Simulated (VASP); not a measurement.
# ZnNi (F-43m) in VASP: single point with PBEsol+D4

Aim: the single point of ZnNi with PBEsol+D4.

Program: VASP 6.6.1. These are calculated values, not measurements. Logs are shortened: lines on timing, memory, paths and dates and some standing lists are left out, and cuts for length are marked.

## Step 1: The cell of the first run

The structure is cubic, space group F-43m (No. 216). The conventional cell has a = 5.346 Å, b = 5.346 Å, c = 5.346 Å, α = 90.00°, β = 90.00°, γ = 90.00°. Within 3.1 Å of Zn (site symmetry -43m) lie 4 Ni at 2.31 Å. Ni (site symmetry -43m) has 4 Zn at 2.31 Å within 3.1 Å.

## Step 2: Single point, PBEsol+D4, collinear spin, antiferromagnetic start

INCAR reads:

```
ALGO = Normal
EDIFF = 1E-6
ENCUT = 600
GGA = PS
GGA_COMPAT = False
ISIF = 2
ISMEAR = -1
ISPIN = 2
IVDW = 13
LASPH = True
LCHARG = True
LELF = True
LMAXMIX = 4
LORBIT = 11
LREAL = False
LVHAR = True
LWAVE = False
MAGMOM = 0 0 1.8 -1.8
NBANDS = 34
NELM = 200
PREC = Accurate
SIGMA = 0.1
```

KPOINTS reads:

```
k-points
0
Gamma
  9 9 9
```

POSCAR reads:

```
ZnNi
1.0
    0.0000000000      5.3461300000      5.3461300000
    2.6730650000      0.0000000000      2.6730650000
    2.6730650000      2.6730650000      0.0000000000
Zn Ni
2 2
Direct
    0.1250000000      0.2500000000      0.2500000000
    0.6250000000      0.2500000000      0.2500000000
    0.0000000000      0.0000000000      0.0000000000
    0.5000000000      0.0000000000      0.0000000000
```

Potentials or basis: VASP PAW PBE potentials, release 64 (Zn, Ni).

Started as:

```sh
$ cat potpaw_PBE.64/Zn/POTCAR potpaw_PBE.64/Ni/POTCAR > POTCAR
$ mpirun -np 1 vasp_std > vasp.out
```

OUTCAR:

```text
EDIFF = 1E-6
   ENCUT = 600
   GGA = PS
   ISIF = 2
   ISMEAR = -1
   ISPIN = 2
   IVDW = 13
   LASPH = True
   LORBIT = 11
   LREAL = False
   NELM = 200
   PREC = Accurate

 ion  position               nearest neighbor table
   1  0.125  0.250  0.250-   3 2.31   3 2.31   3 2.31   4 2.31
   2  0.625  0.250  0.250-   4 2.31   4 2.31   3 2.31   4 2.31
   3  0.000  0.000  0.000-   1 2.31   2 2.31   1 2.31   1 2.31
   4  0.500  0.000  0.000-   1 2.31   2 2.31   2 2.31   2 2.31

  LATTYP: Found a trigonal (rhomboedric) cell.
 ALAT       =     6.5476452993
 COS(alpha) =     0.8333333333

  Lattice vectors:

 A1 = (   2.6730650000,  -2.6730650000,  -5.3461300000)
 A2 = (   5.3461300000,  -2.6730650000,  -2.6730650000)
 A3 = (   2.6730650000,  -5.3461300000,  -2.6730650000)

Analysis of symmetry for initial positions (statically):
=====================================================================
 Subroutine PRICEL returns following result:

  LATTYP: Found a face centered cubic cell.
 ALAT       =     5.3461300000
[... 12 lines left out ...]
 Subroutine GETGRP returns: Found  6 space group operations
 (whereof  6 operations were pure point group operations)
 out of a pool of 12 trial point group operations.

The static configuration has the point symmetry C_3v.

Analysis of symmetry for dynamics (positions and initial velocities):
=====================================================================
 Subroutine PRICEL returns following result:

  LATTYP: Found a face centered cubic cell.
 ALAT       =     5.3461300000
[... 12 lines left out ...]
 Subroutine GETGRP returns: Found  6 space group operations
 (whereof  6 operations were pure point group operations)
 out of a pool of 12 trial point group operations.

The dynamic configuration has the point symmetry C_3v.

Analysis of structural, dynamic, and magnetic symmetry:
=====================================================================
 Subroutine PRICEL returns following result:

  LATTYP: Found a face centered cubic cell.
 ALAT       =     5.3461300000
[... 12 lines left out ...]
 Subroutine GETGRP returns: Found  6 space group operations
 (whereof  6 operations were pure point group operations)
 out of a pool of 12 trial point group operations.

The overall configuration has the point symmetry C_3v.

 Subroutine INISYM returns: Found  6 space group operations
 (whereof  6 operations are pure point group operations),
 and found     2 'primitive' translations

[... 119 lines left out ...]
   GGA     = PS    functional components
   LHFCALC =     F    Hartree Fock is set to
   AEXX    =    0.0000 exact exchange contribution
   IVDW    =    13    specifies the selected vdW correction
   LEPSILON=     F    determine dielectric tensor
   LRPA    =     F    only Hartree local field effects (RPA)
 spin polarized calculation
  energy-cutoff  :      600.00
  volume of cell :       76.40
 maximum number of plane-waves:      2579
   NGX = 31   NGY = 15   NGZ = 15

 number of electron      44.0000014 magnetization      -0.0000000

 number of electron      44.0000014 magnetization       0.0000000

 Free energy of the ion-electron system (eV)
  ---------------------------------------------------
  ext. energy  EPLUGINS =         0.00000000
  ---------------------------------------------------
  free energy    TOTEN  =       -11.61334413 eV

  energy without entropy =      -11.52474010  energy(sigma->0) =      -11.56904211

 E-fermi :   1.7585     XC(G=0): -10.1964

 val. band max:        1.7464531319   @ k =   0.2222  -0.4444   0.2222
 cond. band min:       1.7763232945   @ k =   0.3333  -0.4444   0.1111
 fundamental gap:      0.0298701626
 Fermi energy:         1.7584920636

 spin component 1

 k-point     1 :       0.0000    0.0000    0.0000
  band No.  band energies     occupation
      1      -5.1472      1.00000
      2      -4.9119      1.00000
      3      -4.8122      1.00000
      4      -4.8121      1.00000
      5      -4.8121      1.00000
      6      -4.7888      1.00000
[... 877 lines left out ...]
     33      12.8564      0.00000
     34      13.6797      0.00000

 [... further k-points ...]

 spin component 2

 k-point     1 :       0.0000    0.0000    0.0000
  band No.  band energies     occupation
      1      -5.1472      1.00000
      2      -4.9119      1.00000
      3      -4.8122      1.00000
      4      -4.8121      1.00000
      5      -4.8121      1.00000
      6      -4.7888      1.00000
[... 877 lines left out ...]
     33      12.8564      0.00000
     34      13.6797      0.00000

 [... further k-points ...]

------------------------ aborting loop because EDIFF is reached ----------------------------------------

  DFT-D4 for vdW energy calculation

  Edisp (eV):   -0.70028

  FORCE on cell =-STRESS in cart. coord.  units (eV):
  Direction    XX          YY          ZZ          XY          YZ          ZX
  --------------------------------------------------------------------------------------
  -------------------------------------------------------------------------------------
  Total      -2.09226    -2.09226    -2.09226     0.00065    -0.00065     0.00065
  in kB     -43.87698   -43.87698   -43.87698     0.01356    -0.01356     0.01356
  external pressure =      -43.88 kB  Pullay stress =        0.00 kB

 VOLUME and BASIS-vectors are now :
 -----------------------------------------------------------------------------
  energy-cutoff  :      600.00
  volume of cell :       76.40
      direct lattice vectors                 reciprocal lattice vectors
     0.000000000  5.346130000  5.346130000    -0.093525597  0.093525597  0.093525597
     2.673065000  0.000000000  2.673065000     0.187051194 -0.187051194  0.187051194
     2.673065000  2.673065000  0.000000000     0.187051194  0.187051194 -0.187051194

 POSITION                                       TOTAL-FORCE (eV/Angst)
 -----------------------------------------------------------------------------------
      1.33653      1.33653      1.33653         0.000631     -0.000631     -0.000631
      1.33653      4.00960      4.00960         0.000631     -0.000631     -0.000631
      0.00000      0.00000      0.00000        -0.000631      0.000631      0.000631
      0.00000      2.67306      2.67306        -0.000631      0.000631      0.000631
 -----------------------------------------------------------------------------------
    total drift:                                0.000073     -0.000071     -0.000072

  FREE ENERGIE OF THE ION-ELECTRON SYSTEM (eV)
  ---------------------------------------------------
  free  energy   TOTEN  =       -12.3136232854 eV

  energy  without entropy=      -12.2250192576  energy(sigma->0) =      -12.26932127

 total charge

# of ion       s       p       d       tot
------------------------------------------
    1        0.719   0.394   9.735  10.847
    2        0.719   0.394   9.735  10.847
    3        0.465   0.234   8.479   9.178
    4        0.465   0.234   8.479   9.178
--------------------------------------------------
tot          2.368   1.255  36.427  40.050

 magnetization (x)

# of ion       s       p       d       tot
------------------------------------------
    1       -0.000   0.000   0.000  -0.000
    2        0.000  -0.000  -0.000   0.000
    3        0.000   0.000   0.000   0.000
    4       -0.000  -0.000  -0.000  -0.000
--------------------------------------------------
tot          0.000   0.000   0.000   0.000
```

stdout:

```text
POSCAR found type information on POSCAR ZnNi
 POSCAR found :  2 types and       4 ions
 scaLAPACK will be used
 -----------------------------------------------------------------------------
|                                                                             |
|                                                                             |
|     You enforced a specific xc type in the INCAR file but a different       |
|     I HOPE YOU KNOW WHAT YOU ARE DOING!                                     |
|                                                                             |
 -----------------------------------------------------------------------------

 LDA part: xc-table for (Slater+PW92), standard interpolation
 POSCAR, INCAR and KPOINTS ok, starting setup
 FFT: planning ... GRIDC
 FFT: planning ... GRID_SOFT
 FFT: planning ... GRID
 WAVECAR not read
 entering main loop
```

It took 14 min on 1 thread of Intel Xeon 8259CL, shared host; peak memory 0.54 GiB.

What came out:

```yaml
Free_energy: -12.3136 eV
Pressure: -4.4 GPa
Band_gap_on_the_k_mesh: zero (filled and empty bands overlap)
Net_moment: 0.00 μB per cell
Valence_electrons_inside_the_program's_atomic_spheres: Zn 10.85; Ni 9.18
Dispersion_energy_per_atom: -0.175 eV
```

Caveat: the cell stands under tension; the moments typed at the start vanished in this run; the PAW data sets were made with another functional, which shifts forces and pressure a little.

The gap in the log of VASP goes by the Fermi energy; the results here count the filled bands.